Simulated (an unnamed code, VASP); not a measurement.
## HfN: VASP beside the unnamed code

One calculation is typed for both programs; each brings its own data sets. How far apart do they land? The cell is taken from a series of runs on this material, whose earlier steps may have relaxed, scaled, displaced or heated it; both programs get it as it stands.

Method: plane waves, with VASP 6.6.1 beside it; LDA, in the unnamed code.

**1. The starting structure**

It takes space group R-3m (No. 166, trigonal). Conventional cell: a = 3.128 Å, b = 3.128 Å, c = 7.811 Å, α = 90.00°, β = 90.00°, γ = 120.00°. N has 6 Hf at 2.23 Å nearest. Hf has 6 N at 2.23 Å nearest. Farther neighbours and most contacts between anions are not listed.

**2. The unnamed code: zone-centre phonons, LDA**

The unnamed code runs on its PAW soft_1 files.

Second derivatives magnify differences that forces hide, and they need a tight electronic threshold.

File input.yaml:

```yaml
crystal:
  lattice:
    - [0.0286518024, 2.2403803648, 2.2403803648]
    - [2.2403803648, 0.0286518024, 2.2403803648]
    - [2.2403803648, 2.2403803648, 0.0286518024]
  atoms:
    - { symbol: "N", position: [0.5, 0.5, 0.5] }
    - { symbol: Hf, position: [0.0, 0.0, 0.0] }
kpoints:
  mp_grid: { grid: [16, 16, 16] }
hamiltonian:
  xc: lda
  pseudopotentials: { kind: paw, paw: { folder: soft_1 }, xc_functional: pbe }
scf:
  occupations: { method: methfessel_paxton, width: 0.2 }
output:
  eigenvalues: true
phonons:
  method: dfpt
```

Launch:

```
$ dft run input.yaml --threads 4 --pin off --max-ram 10240MiB --backend cpu --events-out ev --progress --plain --runs-dir out
```

Numbers of over 12 decimals in the logs are rounded to 6 here.

The program printed:

```text
Engine: dft, x86_64-unknown-linux-gnu
Pseudopotentials: kind: paw
Pseudopotential: N, paw, valence charge 5, recommended cutoff 420 eV (normal), soft_1/N.paw
Pseudopotential: Hf, paw, valence charge 26, recommended cutoff 420 eV (normal), soft_1/Hf.paw
Functional definition: SPW92
  exchange = slater_x
  correlation = pw_c
Crystal: 2 atoms, lattice volume = 22.059 Å³
Basis set: ecut = 420 eV, 423 PW (Γ), exchange–correlation on 48×48×48 points (8 copies of the dense FFT grid, shifted against one another)
Bands: 20, of which v1, the nominal top of the filled ones, is band 16 counted from 1 (15 counted from 0)
Symmetry: 12 space group operations
k-points: 1098 of 4096 (irreducible under 2 space group operations, time reversal used)
Non-local potential: N, projectors of the file, l = 0: 2, l = 1: 2, l = 2: 1
Non-local potential: Hf, projectors of the file, l = 0: 3, l = 1: 2, l = 2: 2, l = 3: 3
PAW form: soft (Blöchl's): semilocal exchange-correlation on the pseudo side does not see the compensation charge
PAW frozen core: N, regenerated for the run's functional, and the local potential with it (the file was generated under x = pbe(κ = 0.804, μ = 0.219515), c = pbe(β = 0.066725))
PAW frozen core: Hf, regenerated for the run's functional, and the local potential with it (the file was generated under x = pbe(κ = 0.804, μ = 0.219515), c = pbe(β = 0.066725))
PAW one-centre angular grid: N, 110 points (default); XC on 64 Gauss nodes
PAW one-centre angular grid: Hf, 590 points (default); XC on 64 Gauss nodes
Initial density: superposition of atomic densities (chi_scale 0.1, normalization cell, long waves kept (reshape's long-wave potential 0.00 eV rms))
Initial wavefunctions: pseudopotential atomic-orbital guess
Functional: x = slater, c = lda
SCF iter   1: F=—  HF=-15855.336493 eV  |F-HF|=—  |Δ(HF+E_count)|=         —  Δρ=4.73e-2  dr2=3.12e-1  ethr=3.10e-3  ⟨swp⟩=4.8  Hψ=94844  notcnv=0
preconditioner: auto → Kerker (q_TF=auto, 2.887 Å⁻¹)  [metal: Δε(μ)=0.012 eV  Ē_g=19.268 eV  σ=0.200 eV  W_gap=0.05  n_scr=14 (ndim 8)  ℏωp=42.6 eV  f_vac=0.000  D(μ)=0.54/eV (n_scr^D=0)]
SCF iter   2: F=—  HF=-15855.288003 eV  |F-HF|=—  |Δ(HF+E_count)|=   4.85e-2  S|Δr|=    0.00e0  Δρ=2.79e-2  dr2=7.82e-2  ethr=1.01e-3  ⟨swp⟩=1.2  Hψ=30988  notcnv=0  defer=2
SCF iter   3: F=—  HF=-15855.273099 eV  |F-HF|=—  |Δ(HF+E_count)|=   1.49e-2  S|Δr|=    0.00e0  Δρ=7.58e-3  dr2=9.40e-3  ethr=2.52e-4  ⟨swp⟩=1.0  Hψ=21673  notcnv=0  defer=2
SCF iter   4: F=—  HF=-15855.270830 eV  |F-HF|=—  |Δ(HF+E_count)|=   2.27e-3  S|Δr|=    0.00e0  Δρ=1.62e-3  dr2=4.19e-4  ethr=3.03e-5  ⟨swp⟩=2.1  Hψ=38743  notcnv=0  defer=2
SCF iter   5: F=—  HF=-15855.270976 eV  |F-HF|=—  |Δ(HF+E_count)|=   1.46e-4  S|Δr|=    0.00e0  Δρ=6.68e-4  dr2=7.81e-5  ethr=1.35e-6  ⟨swp⟩=2.8  Hψ=41567  notcnv=0  defer=2
SCF iter   6: F=—  HF=-15855.270780 eV  |F-HF|=—  |Δ(HF+E_count)|=   1.96e-4  S|Δr|=    0.00e0  Δρ=2.16e-4  dr2=5.28e-6  ethr=2.52e-7  ⟨swp⟩=2.7  Hψ=45541  notcnv=0  defer=2
SCF iter   7: F=—  HF=-15855.270778 eV  |F-HF|=—  |Δ(HF+E_count)|=   1.40e-6  S|Δr|=    0.00e0  Δρ=3.47e-5  dr2=1.59e-7  ethr=1.70e-8  ⟨swp⟩=2.1  Hψ=35380  notcnv=0  defer=2
SCF iter   8: F=—  HF=-15855.270778 eV  |F-HF|=—  |Δ(HF+E_count)|=   7.57e-8  S|Δr|=    0.00e0  Δρ=1.41e-5  dr2=5.40e-8  ethr=5.12e-10  ⟨swp⟩=2.3  Hψ=39881  notcnv=0  defer=2
SCF iter   9: F=—  HF=-15855.270778 eV  |F-HF|=—  |Δ(HF+E_count)|=   8.72e-9  S|Δr|=    0.00e0  Δρ=2.72e-6  dr2=1.13e-9  ethr=1.74e-10  ⟨swp⟩=2.6  Hψ=37925  notcnv=0  defer=2
SCF iter  10: F=—  HF=-15855.270778 eV  |F-HF|=—  |Δ(HF+E_count)|=  2.18e-11  S|Δr|=    0.00e0  Δρ=1.06e-6  dr2=2.74e-10  ethr=3.65e-12  ⟨swp⟩=2.1  Hψ=39116  notcnv=0  defer=2
SCF iter  11: F=-15855.270778 eV  HF=-15855.270778 eV  |F-HF|=3.64e-12  |Δ(HF+E_count)|=  7.28e-11  S|Δr|=    0.00e0  Δρ=1.02e-7  dr2=2.13e-12  ethr=1.00e-12  ⟨swp⟩=6.4  Hψ=133765  notcnv=0
SCF 1 converged in 11 iterations: F = -15855.270778 eV  dr2 = 2.13e-12
  greatest PAW one-centre occupation: 0.998 electrons in one spin orbital (limit 2), on the Hf atom at site 1 (counted from 0), in its partial waves of l = 3
DFPT response loops at Γ: preconditioner auto → Kerker (q_TF=auto, 2.887 Å⁻¹) (partly filled bands, converged f_vac=0.000); β = 1.00, the filter's whole step (`scf.mixing.beta` (0.50) is not read by the response loops under this deck's `scf.mixing.preconditioner`; to damp them name `kerker` or `kerker_dos`, under which they read `scf.mixing.beta`, and type it under 1.00, their step now; both keys bind the ground state too); Broyden in place of MSR1
SCF converged after 11 iterations
Stability not checked: this state was not tested for a lower state beside it, because cold or Methfessel-Paxton smearing, or corrected tetrahedra, fill the levels in a way that the test cannot read (fill_not_monotonic; see scf.lower_state_search)
Free energy (F): -15855.270778 eV
Harris-Foulkes:  -15855.270778 eV  (|F-HF|=3.64e-12)
Internal energy: -15855.270866 eV  (E = F + TS)
E sigma→0 (E₀):  -15855.270800 eV
Entropy (-TS):   0.000088 eV (0.044 meV/atom)
Fermi energy:    22.798533 eV
Step filling:    the computed levels leave a gap of 0.0041 eV = 0.0 smearing widths at the electron count; against every level under it full and every level over it empty, smearing changes F+E_penalty+E_count by -0.111 meV and its σ→0 estimate by -0.133 meV
--- Per-component energies (eV) ---
  E_band       = 151.542281
  E_kinetic    = 542.624993
  E_local      = -5832.457366  (includes V_loc(G=0)·N_el)
  E_nonlocal   = 111.547756
  E_hartree    = 2877.696552
  E_xc         = -325.754596
  E_vxc        = -333.327061  (∫ρ·V_xc dr)
  E_paw        = -7575.572133  (= ΣΔE_a)
  E_vpaw       = -92.240153  (= ΣTr[D̂ρ^β])
  E_aug_tail   = 0.001043  (compensation charges beyond the density's cutoff)
  E_ewald      = -5655.894246
  E_core_change = 2.537132  (= ΣΔE_core)
  E_smearing   = 0.000088  (= −TS)
  E_closure    = 0.000000  (closes the sum)
  Σ components = -15855.270778   (vs F -15855.270778, Δ=0.00e0)
--- Band table (eV; the first three rows and the last of 1098) ---
  k-point 0: bands = [... 12 lower, 19.8285, 19.9308, 19.9308, 22.1363, 22.4552, 22.4552, 24.7929, 24.7929]
  k-point 1: bands = [... 12 lower, 19.4921, 19.5725, 19.6664, 22.2882, 22.5818, 22.5976, 25.1293, 25.1303]
  k-point 2: bands = [... 12 lower, 18.5641, 18.9385, 19.0614, 22.6542, 22.8250, 22.9751, 25.9901, 25.9919]
  k-point 1097: bands = [... 12 lower, 13.6401, 16.4994, 16.4994, 26.1436, 26.5291, 26.5291, 27.6553, 31.9952]
--- Phonons (Γ-DFPT): 2 representative perturbations + reference, on 1098 of 4096 k-points (Σ response iterations 7) ---
  k mesh reduced under 2 symmetry operations, with k and −k counted as one. Each operation leaves every solved perturbation unchanged. A smaller set is not used because it would not reduce the number of displacements times k-points to solve
  ASR residual: 4.103e-5 → 0.000e0 eV/Å²; symmetrization residual: 1.631e-6 eV/Å²
  ASR residual per site (eV/Å²): 1.56e-5 4.10e-5
  Γ frequencies (cm⁻¹): 0.00 0.00 0.00 523.43 526.88 526.88
  non-analytic LO–TO correction: not included (Born effective charges unavailable; polar crystals: no LO–TO splitting at Γ)
```

Wall time 90 s (4 threads of Intel Xeon at 2.50GHz (Skylake/Cascade Lake), shared host); peak memory 1.7 GiB.

The column dr2 measures how far the density is from self-consistency, as an energy; F and HF (Harris–Foulkes) agree once it is small.

**3. VASP: zone-centre phonons, LDA**

The same cell, functional (in two slightly different forms), mesh and smearing now go to VASP, with its own data sets.

Lines of VASP's logs that name or quote its potential files are left out.

File INCAR:

```
SYSTEM = HfN
PREC = Accurate
ENCUT = 600
EDIFF = 1E-08
NELM = 120
ISMEAR = 1
SIGMA = 0.2
LREAL = .FALSE.
ALGO = Normal
GGA = CA
NBANDS = 13
LASPH = .TRUE.
LORBIT = 11
LWAVE = .FALSE.
LCHARG = .FALSE.
ISIF = 2
IBRION = 8
GGA_COMPAT = .FALSE.
KPAR = 2
```

File POSCAR:

```
HfN
1.0
    0.0286518024      2.2403803648      2.2403803648
    2.2403803648      0.0286518024      2.2403803648
    2.2403803648      2.2403803648      0.0286518024
N Hf
1 1
Direct
    0.5000000000      0.5000000000      0.5000000000
    0.0000000000      0.0000000000      0.0000000000
```

File KPOINTS:

```
Automatic mesh
0
Gamma
16 16 16
0 0 0
```

Potentials, in the order of the species: N and Hf_pv (LDA family, release 64).

Launch:

```
$ mpirun -np 2 vasp_std
```

The program printed:

```text
[banner, memory and clock lines left out]
running    2 mpi-ranks, on    1 nodes
 distrk:  each k-point on    1 cores,    2 groups
 distr:  one band on    1 cores,    1 groups

 POSCAR found type information on POSCAR N Hf
 POSCAR found :  2 types and       2 ions
 LDA part: xc-table for (Slater(with rela. corr.)+CA(PZ))
 , standard interpolation
 POSCAR, INCAR and KPOINTS ok, starting setup
 FFT: planning ... GRIDC
 FFT: planning ... GRID_SOFT
 FFT: planning ... GRID
 WAVECAR not read
 entering main loop
       N       E                     dE             d eps       ncg     rms          rms(c)
DAV:   1     0.409802434299E+02    0.40980E+02   -0.86954E+03 10858   0.122E+03
DAV:   2    -0.247568582325E+02   -0.65737E+02   -0.61743E+02 14010   0.254E+02
DAV:   3    -0.268425085811E+02   -0.20857E+01   -0.20693E+01 13310   0.357E+01
DAV:   4    -0.268521375853E+02   -0.96290E-02   -0.96227E-02 11890   0.276E+00
DAV:   5    -0.268522066491E+02   -0.69064E-04   -0.69062E-04 13058   0.198E-01    0.548E+01
DAV:   6    -0.239991404437E+02    0.28531E+01   -0.94365E+00 11772   0.239E+01    0.460E+01
DAV:   7    -0.238996143486E+02    0.99526E-01   -0.47283E-01 12157   0.566E+00    0.277E+01
DAV:   8    -0.238711454444E+02    0.28469E-01   -0.96900E-02 12997   0.276E+00    0.523E+00
DAV:   9    -0.238664451806E+02    0.47003E-02   -0.17460E-02 12392   0.103E+00    0.193E+00
DAV:  10    -0.238661767563E+02    0.26842E-03   -0.14810E-03 12912   0.355E-01    0.308E-01
DAV:  11    -0.238661427655E+02    0.33991E-04   -0.11147E-04 12433   0.104E-01    0.170E-02
DAV:  12    -0.238661429636E+02   -0.19813E-06   -0.69168E-06 13532   0.241E-02    0.286E-03
DAV:  13    -0.238661429378E+02    0.25794E-07   -0.83883E-08 12621   0.286E-03    0.564E-03
DAV:  14    -0.238661429351E+02    0.27180E-08   -0.10337E-08  8261   0.945E-04
   1 F= -.23866143E+02 E0= -.23866157E+02  d E =0.421951E-04
 Linear response reoptimize wavefunctions to high precision
DAV:   1    -0.238661429347E+02    0.37971E-09   -0.12273E-09  9339   0.345E-04
DAV:   2    -0.238661429348E+02   -0.21828E-10   -0.15530E-10  5856   0.108E-04
 Linear response DOF=           2
 Linear response progress:
  Degree of freedom:   1/  2
       N       E                     dE             d eps       ncg     rms          rms(c)
RMM:   1    -0.229747077028E+00   -0.22975E+00    0.16681E-01 62301   0.299E+00
RMM:   2    -0.227896252029E+00    0.18508E-02   -0.38329E-03 44982   0.458E-01    0.660E-01
RMM:   3    -0.228789436517E+00   -0.89318E-03   -0.57533E-04 40338   0.150E-01    0.362E-01
RMM:   4    -0.230292911456E+00   -0.15035E-02   -0.46673E-04 40192   0.134E-01    0.484E-02
RMM:   5    -0.230252463810E+00    0.40448E-04   -0.13378E-05 48641   0.268E-02    0.185E-02
RMM:   6    -0.230218686276E+00    0.33778E-04   -0.71722E-07 48949   0.535E-03    0.122E-02
RMM:   7    -0.230210144551E+00    0.85417E-05   -0.95738E-08 49763   0.198E-03    0.557E-03
RMM:   8    -0.230210627824E+00   -0.48327E-06   -0.34491E-09 53798   0.366E-04    0.116E-03
RMM:   9    -0.230211988754E+00   -0.13609E-05   -0.40671E-09 52129   0.118E-04    0.974E-05
RMM:  10    -0.230211995398E+00   -0.66442E-08    0.71428E-09 55373   0.210E-05    0.857E-05
 first order change of Fermi-energy   0.18484E-04
 force on displaced ion       1 direction 1 : -13.373   0.060   0.060
 Linear response progress:
  Degree of freedom:   2/  2
       N       E                     dE             d eps       ncg     rms          rms(c)
RMM:   1    -0.206049163485E+00   -0.20605E+00    0.34803E+00 33003   0.113E+01
RMM:   2    -0.202426098358E+00    0.36231E-02   -0.26032E-02 43570   0.117E+00    0.656E-01
RMM:   3    -0.201927449437E+00    0.49865E-03   -0.65748E-04 52783   0.131E-01    0.347E-01
RMM:   4    -0.201456408294E+00    0.47104E-03   -0.71093E-05 57959   0.544E-02    0.151E-01
RMM:   5    -0.201201930945E+00    0.25448E-03   -0.13475E-05 61047   0.235E-02    0.161E-02
RMM:   6    -0.201216867695E+00   -0.14937E-04   -0.25604E-06 57234   0.100E-02    0.115E-02
RMM:   7    -0.201217346712E+00   -0.47902E-06    0.59263E-06 62409   0.214E-03    0.915E-03
RMM:   8    -0.201217158487E+00    0.18823E-06   -0.11953E-06 63745   0.645E-04    0.220E-03
RMM:   9    -0.201217072966E+00    0.85521E-07   -0.26760E-06 65339   0.246E-04    0.401E-04
RMM:  10    -0.201217186404E+00   -0.11344E-06   -0.18779E-06 65335   0.835E-05    0.116E-04
RMM:  11    -0.201217228689E+00   -0.42285E-07   -0.88454E-07 63664   0.354E-05    0.234E-05
RMM:  12    -0.201217234410E+00   -0.57209E-08   -0.46243E-07 62158   0.180E-05    0.195E-05
RMM:  13    -0.201217239617E+00   -0.52069E-08   -0.23810E-07 48958   0.942E-06    0.135E-05
RMM:  14    -0.201217241437E+00   -0.18202E-08   -0.12749E-07 41859   0.579E-06    0.982E-06
RMM:  15    -0.201217243524E+00   -0.20871E-08   -0.69670E-08 41137   0.405E-06    0.272E-06
 first order change of Fermi-energy   0.13003E-03
 force on displaced ion       2 direction 1 : -13.371   0.059   0.059
 Linear response finished
```

Hardware: 2 MPI ranks of Intel Xeon Platinum 8375C at 2.90GHz (Ice Lake), shared host.

Parts of OUTCAR (step 3):

```text
ion  position               nearest neighbor table
   1  0.500  0.500  0.500-   2 2.23   2 2.23   2 2.23   2 2.23   2 2.23   2 2.23
   2  0.000  0.000  0.000-   1 2.23   1 2.23   1 2.23   1 2.23   1 2.23   1 2.23

  LATTYP: Found a trigonal (rhomboedric) cell.
 ALAT       =     3.1685058440
 COS(alpha) =     0.5127468808

 Subroutine GETGRP returns: Found 12 space group operations
 (whereof 12 operations were pure point group operations)

The static configuration has the point symmetry D_3d.

 Found    417 irreducible k-points:

   k-points           NKPTS =    417   k-points in BZ     NKDIM =    417   number of bands    NBANDS=     13

   dimension x,y,z NGX =    28 NGY =   28 NGZ =   28
   dimension x,y,z NGXF=    56 NGYF=   56 NGZF=   56

   ENCUT  =  600.0 eV  44.10 Ry    6.64 a.u.   6.33  6.33  6.33*2*pi/ulx,y,z

   NELECT =      15.0000    total number of electrons

 k-points in reciprocal lattice and weights: Automatic mesh
   0.00000000  0.00000000  0.00000000       0.000
   0.06250000  0.00000000 -0.00000000       0.001
   0.12500000  0.00000000 -0.00000000       0.001
   0.18750000  0.00000000 -0.00000000       0.001
   0.25000000  0.00000000 -0.00000000       0.001
   0.31250000 -0.00000000 -0.00000000       0.001
   0.37500000  0.00000000 -0.00000000       0.001
   0.43750000 -0.00000000 -0.00000000       0.001
   0.50000000  0.00000000 -0.00000000       0.001
[...]
-0.43750000  0.50000000  0.43750000       0.001
   0.50000000  0.50000000  0.50000000       0.000

 average (electrostatic) potential at core
       1 -60.9338       2 -34.3923

  Total        0.2860089      0.2860089      0.2860089     -0.2360576     -0.2360576     -0.2360576
  in kB       20.7733466     20.7733466     20.7733466    -17.1452979    -17.1452979    -17.1452979
  external PRESSURE =      20.7733466 kB  Pullay stress =       0.0000000 kB

  energy-cutoff  :      600.00
  volume of cell :       22.06
      direct lattice vectors                 reciprocal lattice vectors
     0.028651802  2.240380365  2.240380365    -0.227503907  0.224631141  0.224631141
     2.240380365  0.028651802  2.240380365     0.224631141 -0.227503907  0.224631141
     2.240380365  2.240380365  0.028651802     0.224631141  0.224631141 -0.227503907

 POSITION                                       TOTAL-FORCE (eV/Angst)
 -----------------------------------------------------------------------------------
      2.25471      2.25471      2.25471        -0.000000      0.000000     -0.000000
      0.00000      0.00000      0.00000         0.000000     -0.000000      0.000000
 -----------------------------------------------------------------------------------
    total drift:                                0.000000      0.000000      0.000000

 Eigenvectors and eigenvalues of the dynamical matrix
 ----------------------------------------------------

   1 f  =   15.901731 THz    99.913525 2PiTHz  530.424666 cm-1    65.764247 meV
             X         Y         Z           dx          dy          dz
      2.254706  2.254706  2.254706    -0.716139    0.639134    0.077005
      0.000000  0.000000  0.000000     0.200554   -0.178989   -0.021565

   2 f  =   15.901731 THz    99.913525 2PiTHz  530.424666 cm-1    65.764247 meV
             X         Y         Z           dx          dy          dz
      2.254706  2.254706  2.254706    -0.324545   -0.457922    0.782467
      0.000000  0.000000  0.000000     0.090889    0.128241   -0.219129

   3 f  =   15.795298 THz    99.244787 2PiTHz  526.874442 cm-1    65.324076 meV
             X         Y         Z           dx          dy          dz
      2.254706  2.254706  2.254706    -0.555955   -0.555955   -0.555955
      0.000000  0.000000  0.000000     0.155715    0.155715    0.155715

   4 f/i=    0.000165 THz     0.001036 2PiTHz    0.005500 cm-1     0.000682 meV
             X         Y         Z           dx          dy          dz
      2.254706  2.254706  2.254706    -0.155715   -0.155715   -0.155715
      0.000000  0.000000  0.000000    -0.555955   -0.555955   -0.555955

   5 f/i=    0.000363 THz     0.002283 2PiTHz    0.012118 cm-1     0.001502 meV
             X         Y         Z           dx          dy          dz
      2.254706  2.254706  2.254706     0.087828    0.130948   -0.218776
      0.000000  0.000000  0.000000     0.313615    0.467590   -0.781205

   6 f/i=    0.000363 THz     0.002283 2PiTHz    0.012118 cm-1     0.001502 meV
             X         Y         Z           dx          dy          dz
      2.254706  2.254706  2.254706    -0.201913    0.177018    0.024896
      0.000000  0.000000  0.000000    -0.720992    0.632095    0.088898

 ELASTIC MODULI CONTR FROM IONIC RELAXATION (kBar)
 Direction    XX          YY          ZZ          XY          YZ          ZX
 --------------------------------------------------------------------------------
 XX           0.0000      0.0000      0.0000      0.0000      0.0000      0.0000
 YY           0.0000      0.0000      0.0000      0.0000      0.0000      0.0000
 ZZ           0.0000      0.0000      0.0000      0.0000      0.0000      0.0000
 XY           0.0000      0.0000      0.0000      0.0000      0.0000      0.0000
 YZ           0.0000      0.0000      0.0000      0.0000      0.0000      0.0000
 ZX           0.0000      0.0000      0.0000      0.0000      0.0000      0.0000
 --------------------------------------------------------------------------------
```

**4. Comparison**

Known differences besides the potentials themselves: the two LDA forms differ slightly; the data sets hold 31 valence electrons in the unnamed code (on its PAW soft_1 files) and 15 in VASP; the cutoff is 420 eV in the unnamed code and 600 eV in VASP; VASP's log shows a relativistic correction to its local exchange, the unnamed code's none. Total energies have different zeros and are not compared.

Both answers:

```csv
quantity,unnamed code,VASP,difference
optical mode 1 (cm⁻¹),523.4,526.9,-0.65 %
optical mode 2 to 3 (cm⁻¹),526.9,530.4,-0.67 %
```

Modes are paired by rising frequency, not by their patterns, so a pair may set unlike modes beside each other; they are those without the splitting of longitudinal modes.

**5. Outcome**

```
r.m.s. difference of the optical zone-centre modes, each program's sorted by frequency (zone-centre phonons, LDA) : 3.5 cm⁻¹
difference in optical mode 2 to 3 (zone-centre phonons, LDA)                                                      : -0.7 %
```

The r.m.s. difference of the optical zone-centre modes, each program's sorted by frequency is 3.5 cm⁻¹ (zone-centre phonons, LDA). The data sets hold unlike numbers of valence electrons (31 in the unnamed code and 15 in VASP), so part of the differences may come from the potentials. Among the rows given in per cent, the largest difference of the zone-centre phonons, LDA pair is in optical mode 2 to 3, -0.7 %. Such differences can come from data sets, numerical settings and the points named under the comparisons, not from the functional's error against experiment.

[Lines on the potential files, build, host, timing and source positions are cut from VASP's logs without a mark.]

[Logs are printed without paths, hosts, clocks, repeated set-up lines and the standing remarks that a program may print on its own settings, such as how far it seeks lower states.]

[Hosts, paths, dates, database ids (printed as entryN), source tags and the programs' standing remarks are cut or masked in the printed files.]

[VASP runs that did not converge can be left out without a line of their own.]
